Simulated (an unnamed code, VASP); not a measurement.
## Hf20Si56H22O51 (amorphous HfO2 on Si(100), 6.9 A) in two plane-wave programs

Wanted: the spread between two codes on one cell, functional and k mesh. The cell is taken from a series of runs on this material, whose earlier steps may have relaxed, scaled, displaced or heated it; both programs get it as it stands.

Main program and level: unnamed code; plane waves, with VASP 6.6.1 beside it; PBE.

### 1. Set-up

The cell holds 149 atoms: 56 Si, 22 H, 20 Hf and 51 O. Its edges and angles: a = 10.900 Å, b = 10.900 Å, c = 30.078 Å, α = 90.0°, β = 90.0°, γ = 90.0°. It derives from Si (7 planes of diamond Si(100)). A slab of 7 planes of diamond Si(100) (starting lattice constant a = 5.45 A), 10.90 x 10.90 A in plane, H on the bonds of its bottom face. 77 atoms (20 Hf, 51 O, 6 H) packed at random on it at 8.5 g/cm^3 (a layer of 7.2 A) and pushed apart as soft spheres. Langevin MD at fixed cell with the MACE-MP-0b2 small potential (Batatia et al., arXiv:2401.00096), steps of 1 fs: 0.42 ps at 3200 K with the crystal held, 3200 to 800 K in 1.2 ps with the crystal held, 800 to 300 K in 0.6 ps with its inner planes held; soft walls kept the melt out of the crystal while it was held; a soft lid kept the melt together. Then the atoms relaxed with the bottom plane held, under. Vacuum lies along c.

### 2. The unnamed code: single point, PBE

The unnamed code runs on its default PAW (the set named soft_2) files.

With cell and atoms fixed, the geometry can't cause a difference; cores, projectors, grids and the points listed under the comparison can.

Contents of input.yaml:

```yaml
crystal:
  lattice:
    - [10.9, 0.0, 0.0]
    - [0.0, 10.9, 0.0]
    - [0.0, 0.0, 30.07812]
  atoms:
    - { symbol: Si, position: [0.00337, 0.00054, 0.21872] }
    - { symbol: Si, position: [0.12505, 0.12505, 0.08315] }
    - { symbol: Si, position: [5.0e-05, 0.25005, 0.12845] }
    - { symbol: Si, position: [0.12151, 0.37997, 0.17292] }
    - { symbol: Si, position: [0.25005, 5.0e-05, 0.12845] }
    - { symbol: Si, position: [0.37337, 0.12753, 0.17373] }
    - { symbol: Si, position: [0.25238, 0.26396, 0.21734] }
    - { symbol: Si, position: [0.37505, 0.37505, 0.08315] }
    - { symbol: Si, position: [0.1217, 0.14069, 0.25963] }
    - { symbol: Si, position: [0.99956, 0.24493, 0.31436] }
    - { symbol: Si, position: [0.15937, 0.34246, 0.35514] }
    - { symbol: Si, position: [0.2474, 0.01751, 0.30204] }
    - { symbol: Si, position: [0.36702, 0.14347, 0.3457] }
    - { symbol: Si, position: [0.38034, 0.38777, 0.26285] }
    - { symbol: Si, position: [0.99472, 0.49651, 0.2209] }
    - { symbol: Si, position: [0.12505, 0.62505, 0.08315] }
    - { symbol: Si, position: [5.0e-05, 0.75005, 0.12845] }
    - { symbol: Si, position: [0.12632, 0.87319, 0.17395] }
    - { symbol: Si, position: [0.25005, 0.50005, 0.12845] }
    - { symbol: Si, position: [0.37369, 0.6266, 0.17322] }
    - { symbol: Si, position: [0.2456, 0.74396, 0.22044] }
    - { symbol: Si, position: [0.37505, 0.87505, 0.08315] }
    - { symbol: Si, position: [0.12238, 0.61719, 0.26737] }
    - { symbol: Si, position: [0.98831, 0.73086, 0.31359] }
    - { symbol: Si, position: [0.11276, 0.84544, 0.36152] }
    - { symbol: Si, position: [0.25539, 0.50047, 0.31398] }
    - { symbol: Si, position: [0.35161, 0.66, 0.35671] }
    - { symbol: Si, position: [0.37117, 0.8735, 0.26393] }
    - { symbol: Si, position: [0.49599, 0.99426, 0.2171] }
    - { symbol: Si, position: [0.62505, 0.12505, 0.08315] }
[... 113 atom lines left out ...]
    - { symbol: H, position: [0.68922, 0.65075, 0.58743] }
    - { symbol: H, position: [0.70779, 0.31957, 0.44426] }
    - { symbol: H, position: [0.10995, 0.38928, 0.39199] }
    - { symbol: H, position: [0.08367, 0.2125, 0.42967] }
    - { symbol: H, position: [0.69565, 0.21426, 0.52215] }
    - { symbol: H, position: [0.72974, 0.05518, 0.46157] }
kpoints:
  mp_grid: { grid: [1, 1, 1] }
hamiltonian:
  xc: pbe
scf:
  occupations: { method: fermi_dirac, width: 0.025 }
output:
  forces: true
  eigenvalues: true
```

Command:

```console
> dft run input.yaml --threads 8 --pin off --max-ram 15872MiB --backend cpu --events-out ev --progress --plain --runs-dir out
```

Numbers of over 12 decimals in the logs are rounded to 6 here.

The program printed:

```text
Engine: dft, x86_64-unknown-linux-gnu
Pseudopotentials: kind: paw
Pseudopotential: Si, paw, valence charge 4, recommended cutoff 420 eV (normal), Si.paw
Pseudopotential: H, paw, valence charge 1, recommended cutoff 420 eV (normal), H.paw
Pseudopotential: Hf, paw, valence charge 26, recommended cutoff 420 eV (normal), Hf.paw
Pseudopotential: O, paw, valence charge 6, recommended cutoff 420 eV (normal), O.paw
Functional definition: PBE
  parameter kappa = 0.804
  parameter beta = 0.066725
  exchange = pbe_x(kappa = kappa, mu = beta*pi^2/3)
  correlation = pbe_c(beta = beta)
Crystal: 149 atoms, lattice volume = 3573.581 Å³
Basis set: ecut = 420 eV, 69941 PW (Γ), exchange–correlation on 150×150×432 points (8 copies of the dense FFT grid, shifted against one another)
Bands: 685, of which v1, the nominal top of the filled ones, is band 536 counted from 1 (535 counted from 0)
Symmetry: 1 space group operations
Space group: P1 (ITA 1), of the structure as read, at distance tolerance 1.5e-4 Å
k-points: 1
Non-local potential: Si, projectors of the file, l = 0: 2, l = 1: 2, l = 2: 2
Non-local potential: H, projectors of the file, l = 0: 2, l = 1: 1
Non-local potential: Hf, projectors of the file, l = 0: 3, l = 1: 2, l = 2: 2, l = 3: 3
Non-local potential: O, projectors of the file, l = 0: 2, l = 1: 2, l = 2: 1
PAW form: soft (Blöchl's): semilocal exchange-correlation on the pseudo side does not see the compensation charge
PAW one-centre angular grid: Si, 110 points (default); XC on 64 Gauss nodes
PAW one-centre angular grid: H, 110 points (default); XC on 64 Gauss nodes
PAW one-centre angular grid: Hf, 590 points (default); XC on 64 Gauss nodes
PAW one-centre angular grid: O, 110 points (default); XC on 64 Gauss nodes
Initial density: superposition of atomic densities (neutral atoms: chi_scale 0, normalization atom), corrected by the library's trained network
Initial wavefunctions: pseudopotential atomic-orbital guess
Functional: x = pbe(κ = 0.804, μ = 0.219515), c = pbe(β = 0.066725)
SCF iter   1: F=—  HF=-379411.969068 eV  |F-HF|=—  |Δ(HF+E_count)|=         —  Δρ=3.27e-3  dr2=9.68e-1  ethr=1.77e-3  ⟨swp⟩=7.0  Hψ=3043  notcnv=0  defer=87
preconditioner: auto → Resta (q_TF=auto, 2.232 Å⁻¹)  ε∞=3.2  [insulator: Δε(μ)=1.051 eV  Ē_g=12.602 eV  σ=0.025 eV  W_gap=1.00  n_scr=664 (ndim 8)  ℏωp=18.8 eV  f_vac=0.397  D(μ)=0.00/eV (n_scr^D=0)  ε∞_Penn≈3.2  vacuum switching on, ρ_ref=1.2e-2 e/Å³]
SCF iter   2: F=—  HF=-379411.843048 eV  |F-HF|=—  |Δ(HF+E_count)|=   1.26e-1  Δρ=1.69e-3  dr2=1.81e-1  ethr=9.03e-5  ⟨swp⟩=3.0  Hψ=1042  notcnv=0  defer=141
SCF iter   3: F=—  HF=-379411.816178 eV  |F-HF|=—  |Δ(HF+E_count)|=   2.69e-2  Δρ=8.75e-4  dr2=5.87e-2  ethr=1.68e-5  ⟨swp⟩=3.0  Hψ=1533  notcnv=0  defer=77
automatic band count: iteration 3 solves 621 bands in place of 685: the levels show a gap, and the empty bands left out lie too high to hold charge; the band table lists the bands solved (type scf.n_extra_bands for more)
SCF iter   4: F=—  HF=-379411.813538 eV  |F-HF|=—  |Δ(HF+E_count)|=   2.64e-3  Δρ=3.14e-4  dr2=1.71e-2  ethr=5.47e-6  ⟨swp⟩=2.0  Hψ=816  notcnv=0  defer=77
SCF iter   5: F=—  HF=-379411.812467 eV  |F-HF|=—  |Δ(HF+E_count)|=   1.07e-3  Δρ=1.60e-4  dr2=1.33e-3  ethr=1.59e-6  ⟨swp⟩=2.0  Hψ=605  notcnv=0  defer=77
SCF iter   6: F=—  HF=-379411.812805 eV  |F-HF|=—  |Δ(HF+E_count)|=   3.38e-4  Δρ=7.62e-5  dr2=2.18e-4  ethr=1.24e-7  ⟨swp⟩=2.0  Hψ=959  notcnv=0  defer=77
SCF iter   7: F=—  HF=-379411.812836 eV  |F-HF|=—  |Δ(HF+E_count)|=   3.01e-5  Δρ=3.83e-5  dr2=5.47e-5  ethr=2.04e-8  ⟨swp⟩=2.0  Hψ=1073  notcnv=0  defer=77
SCF iter   8: F=—  HF=-379411.811332 eV  |F-HF|=—  |Δ(HF+E_count)|=   1.50e-3  Δρ=1.03e-5  dr2=4.10e-6  ethr=5.10e-9  ⟨swp⟩=2.0  Hψ=1117  notcnv=0  defer=77
SCF iter   9: F=—  HF=-379411.811335 eV  |F-HF|=—  |Δ(HF+E_count)|=   2.66e-6  Δρ=6.04e-6  dr2=1.29e-6  ethr=3.82e-10  ⟨swp⟩=3.0  Hψ=1124  notcnv=0  defer=77
SCF iter  10: F=—  HF=-379411.811335 eV  |F-HF|=—  |Δ(HF+E_count)|=   2.70e-7  Δρ=2.08e-6  dr2=1.60e-7  ethr=1.20e-10  ⟨swp⟩=2.0  Hψ=1073  notcnv=0  defer=77
SCF iter  11: F=-379411.811335 eV  HF=-379411.811335 eV  |F-HF|=2.50e-9  |Δ(HF+E_count)|=   5.90e-8  Δρ=7.88e-7  dr2=2.27e-8  ethr=9.33e-12  ⟨swp⟩=13.0  Hψ=2924  notcnv=0
SCF 1 converged in 11 iterations: F = -379411.811335 eV  dr2 = 2.27e-8
  greatest PAW one-centre occupation: 0.999 electrons in one spin orbital (limit 2), on the Hf atom at site 80 (counted from 0), in its partial waves of l = 0
SCF converged after 11 iterations
Free energy (F): -379411.811335 eV
Harris-Foulkes:  -379411.811335 eV  (|F-HF|=2.50e-9)
Internal energy: -379411.811335 eV  (E = F + TS)
E sigma→0 (E₀):  -379411.811335 eV
Entropy (-TS):   -0.000000 eV (-0.000 meV/atom)
Fermi energy:    4.085450 eV
--- Per-component energies (eV) ---
  E_band       = -11232.918901
  E_kinetic    = 19989.272559
[...]
atom 100  O      0.00845619     0.02021667    -0.05826203
  atom 101  O     -0.01784200     0.00577758    -0.05511928
  atom 102  O      0.02608501    -0.01684809    -0.03942183
  atom 103  O     -3.55017156     1.31317140     4.71031012
  atom 104  O     -0.00295877     0.01167518    -0.04371463
  atom 105  O      0.01443465     0.02031423    -0.03188059
  atom 106  O      0.00481557    -0.02309405    -0.02888121
  atom 107  O     -0.01720447     0.00228398    -0.03420513
  atom 108  O     -0.02193450     0.02169090    -0.04170822
  atom 109  O     -0.00687871    -0.01650421     0.01191721
  atom 110  O     -0.01251496     0.02321757    -0.07020286
  atom 111  O      0.00825884    -0.01338089    -0.05248578
  atom 112  O     -0.02879892     0.06852994    -0.04727123
  atom 113  O      0.00136812    -0.01059549    -0.05471715
  atom 114  O     -0.49966105     0.66654845     2.14827869
  atom 115  O      0.39662734    -0.34229797     1.79780707
  atom 116  O      0.07442986     0.14002285     0.02769498
  atom 117  O      0.00663289     0.00122679    -0.08797033
  atom 118  O      0.00299603    -0.01005784    -0.04844447
  atom 119  O      2.83935772    -3.20781929     7.86288098
  atom 120  O      0.02529990    -0.01334710     0.03884074
  atom 121  O     -0.01155834     0.00679481    -0.03364944
  atom 122  O      0.01159013    -0.04788541    -0.06127615
  atom 123  O     -0.00528755     0.02343392    -0.03360981
[...]
atom 142  O     -0.02595470    -0.10583450     0.02371837
  atom 143  O     -0.00062260     0.00647779    -0.06641394
  atom 144  H      0.01963419     0.00295493     0.01717704
  atom 145  H      0.05931463    -0.01005088     0.00487901
  atom 146  H     -1.31084880     1.25671851     3.69792661
  atom 147  H     -0.01067725     0.04847996    -0.05612570
  atom 148  H      0.00488477    -0.03322694     0.05138204
  atom 149  H     -0.01692682     0.00265402     0.03482029
  max |Σ_I F_I| component: 1.02e-4 eV/Å
--- Band table (eV) ---
  k-point 0: bands = [... 532 lower, 2.8472, 3.1474, 3.3076, 3.6665, 4.5070, 4.5646, 4.6314, 4.6924, ... 81 higher]
```

Elapsed: 20 s, on 8 threads of Intel Xeon 6975P-C (Granite Rapids), shared host; peak memory 5.8 GiB.

In the SCF lines HF is the Harris–Foulkes energy and dr2 the Hartree energy of the density residual, in eV; the loop may stop once dr2 is under the threshold and the program's other checks hold. Hψ counts applications of the Hamiltonian.

### 3. VASP: single point, PBE

The same cell, functional, mesh and smearing now go to VASP, with its own data sets.

Lines of VASP's logs that name or quote its potential files are left out.

Contents of INCAR:

```
SYSTEM = Hf20Si56H22O51
PREC = Accurate
ENCUT = 520
EDIFF = 1E-06
NELM = 120
ISMEAR = -1
SIGMA = 0.025
LREAL = Auto
ALGO = Normal
GGA = PE
NBANDS = 480
LASPH = .TRUE.
LORBIT = 11
LWAVE = .FALSE.
LCHARG = .FALSE.
ISIF = 2
GGA_COMPAT = .FALSE.
EFERMI = MIDGAP
```

Contents of POSCAR:

```
Hf20Si56H22O51
1.0
   10.9000000000      0.0000000000      0.0000000000
    0.0000000000     10.9000000000      0.0000000000
    0.0000000000      0.0000000000     30.0781200000
Si H Hf O
56 22 20 51
Direct
    0.0033700000      0.0005400000      0.2187200000
    0.1250500000      0.1250500000      0.0831500000
    0.0000500000      0.2500500000      0.1284500000
    0.1215100000      0.3799700000      0.1729200000
    0.2500500000      0.0000500000      0.1284500000
    0.3733700000      0.1275300000      0.1737300000
    0.2523800000      0.2639600000      0.2173400000
    0.3750500000      0.3750500000      0.0831500000
    0.1217000000      0.1406900000      0.2596300000
    0.9995600000      0.2449300000      0.3143600000
    0.1593700000      0.3424600000      0.3551400000
    0.2474000000      0.0175100000      0.3020400000
    0.3670200000      0.1434700000      0.3457000000
    0.3803400000      0.3877700000      0.2628500000
    0.9947200000      0.4965100000      0.2209000000
    0.1250500000      0.6250500000      0.0831500000
    0.0000500000      0.7500500000      0.1284500000
    0.1263200000      0.8731900000      0.1739500000
    0.2500500000      0.5000500000      0.1284500000
    0.3736900000      0.6266000000      0.1732200000
    0.2456000000      0.7439600000      0.2204400000
    0.3750500000      0.8750500000      0.0831500000
    0.1223800000      0.6171900000      0.2673700000
    0.9883100000      0.7308600000      0.3135900000
    0.1127600000      0.8454400000      0.3615200000
    0.2553900000      0.5004700000      0.3139800000
    0.3516100000      0.6600000000      0.3567100000
    0.3711700000      0.8735000000      0.2639300000
    0.4959900000      0.9942600000      0.2171000000
    0.6250500000      0.1250500000      0.0831500000
[... 113 atom lines left out ...]
    0.7469300000      0.7333100000      0.3594700000
    0.3113500000      0.9598800000      0.4392100000
    0.6194100000      0.8905300000      0.3961000000
    0.3463500000      0.9991600000      0.5312500000
    0.0782200000      0.1753700000      0.4591700000
    0.5826700000      0.1159000000      0.6337500000
```

Contents of KPOINTS:

```
Automatic mesh
0
Gamma
1 1 1
0 0 0
```

Potentials, in the order of the species: Si, H, Hf_pv and O (PBE family, release 64).

Command:

```console
> export OMP_NUM_THREADS=3
> mpirun -np 1 vasp_gam
```

The program printed:

```text
[banner, memory and clock lines left out]
running    1 mpi-ranks, on    1 nodes
[...]
Offloading initialized ...    1 GPUs detected
[...]
LDA part: xc-table for (Slater+PW92), standard interpolation
 POSCAR, INCAR and KPOINTS ok, starting setup
[...]
entering main loop
       N       E                     dE             d eps       ncg     rms          rms(c)
DAV:   1     0.663895718585E+04    0.66390E+04   -0.39374E+05  1048   0.142E+03
DAV:   2    -0.340587343186E+03   -0.69795E+04   -0.66628E+04  1200   0.344E+02
DAV:   3    -0.116868449176E+04   -0.82810E+03   -0.82249E+03  1176   0.114E+02
DAV:   4    -0.119827118442E+04   -0.29587E+02   -0.29467E+02  1152   0.230E+01
[...]
DAV:  29    -0.105204227608E+04   -0.59112E-05   -0.19489E-07   728   0.419E-04    0.386E-04
DAV:  30    -0.105204228000E+04   -0.39159E-05   -0.17002E-07   720   0.387E-04    0.294E-04
DAV:  31    -0.105204228076E+04   -0.76686E-06   -0.60267E-08   776   0.257E-04
   1 F= -.10520423E+04 E0= -.10520423E+04  d E =-.101408E-06
```

Parts of OUTCAR (step 3):

```text
  FREE ENERGIE OF THE ION-ELECTRON SYSTEM (eV)
  ---------------------------------------------------
  free  energy   TOTEN  =     -1052.0422807634 eV

  energy  without entropy=    -1052.0422806620  energy(sigma->0) =    -1052.04228071
```

Harder data sets than Hf_pv exist (the GW ones), and pressures, volumes and forces can shift noticeably with them.

### 4. Differences

Known differences besides the potentials themselves: the data sets hold 1072 valence electrons in the unnamed code (on its default PAW (the set named soft_2) files) and 752 in VASP; the cutoff is 420 eV in the unnamed code and 520 eV in VASP (PREC = Accurate, projectors in real space). Total energies have different zeros and are not compared.

The two programs side by side:

```tsv
quantity	unnamed code	VASP	difference
gap on the k mesh (eV)	0.840	0.837	+0.003
```

Forces on 10 of the 149 atoms, those with the largest forces and the largest differences (eV/Å; atoms numbered as in POSCAR):

```tsv
atom	unnamed code x, y, z	VASP x, y, z
Si25	0.175, -1.559, -11.133	0.133, -1.566, -11.104
Si27	-1.242, -0.054, -10.518	-1.220, -0.073, -10.525
Si53	1.102, -1.553, -8.510	1.080, -1.524, -8.545
Si55	-2.420, 2.663, -8.488	-2.407, 2.637, -8.497
O101	-0.376, 2.907, 8.393	-0.405, 2.932, 8.502
O109	-3.550, 1.313, 4.710	-3.658, 1.283, 4.907
O125	2.839, -3.208, 7.863	2.913, -3.151, 8.013
O127	-0.012, 0.007, -0.034	0.189, -0.052, -0.122
O131	1.554, -0.405, 9.630	1.466, -0.314, 9.701
O140	3.578, -2.734, 4.447	3.648, -2.836, 4.642
```

The forces differ by 52 meV/Å r.m.s., which is 3.3 % of the r.m.s. force of 1.580 eV/Å (both taken over all components). A gap on the mesh is an upper bound, since the band edges may lie between its points; neither run holds spin-orbit coupling, which can move the band edges of a compound of Hf. Where the cell holds vacuum, a pressure given here is an average over it and none of the material.

### 5. What came out

| Quantity | Value |
| --- | --- |
| r.m.s. force difference (single point, PBE) | 3.3 % of the r.m.s. force |

What this shows: The r.m.s. force difference is 3.3 % of the r.m.s. force (single point, PBE), beyond the 3 % picked in this series as the mark of a large difference. The data sets hold unlike numbers of valence electrons (1072 in the unnamed code and 752 in VASP), so part of the differences may come from the potentials. What causes the difference of the single point, PBE pair stays open here. How closely two codes agree says nothing of how well the functional describes the real material.

[Lines on the potential files, build, host, timing and source positions are cut from VASP's logs without a mark.]

[Logs are printed without paths, hosts, clocks, repeated set-up lines and the standing remarks that a program may print on its own settings, such as how far it seeks lower states.]

[Hosts, paths, dates, database ids (printed as entryN), source tags and the programs' standing remarks are cut or masked in the printed files.]

[VASP runs that did not converge can be left out without a line of their own.]
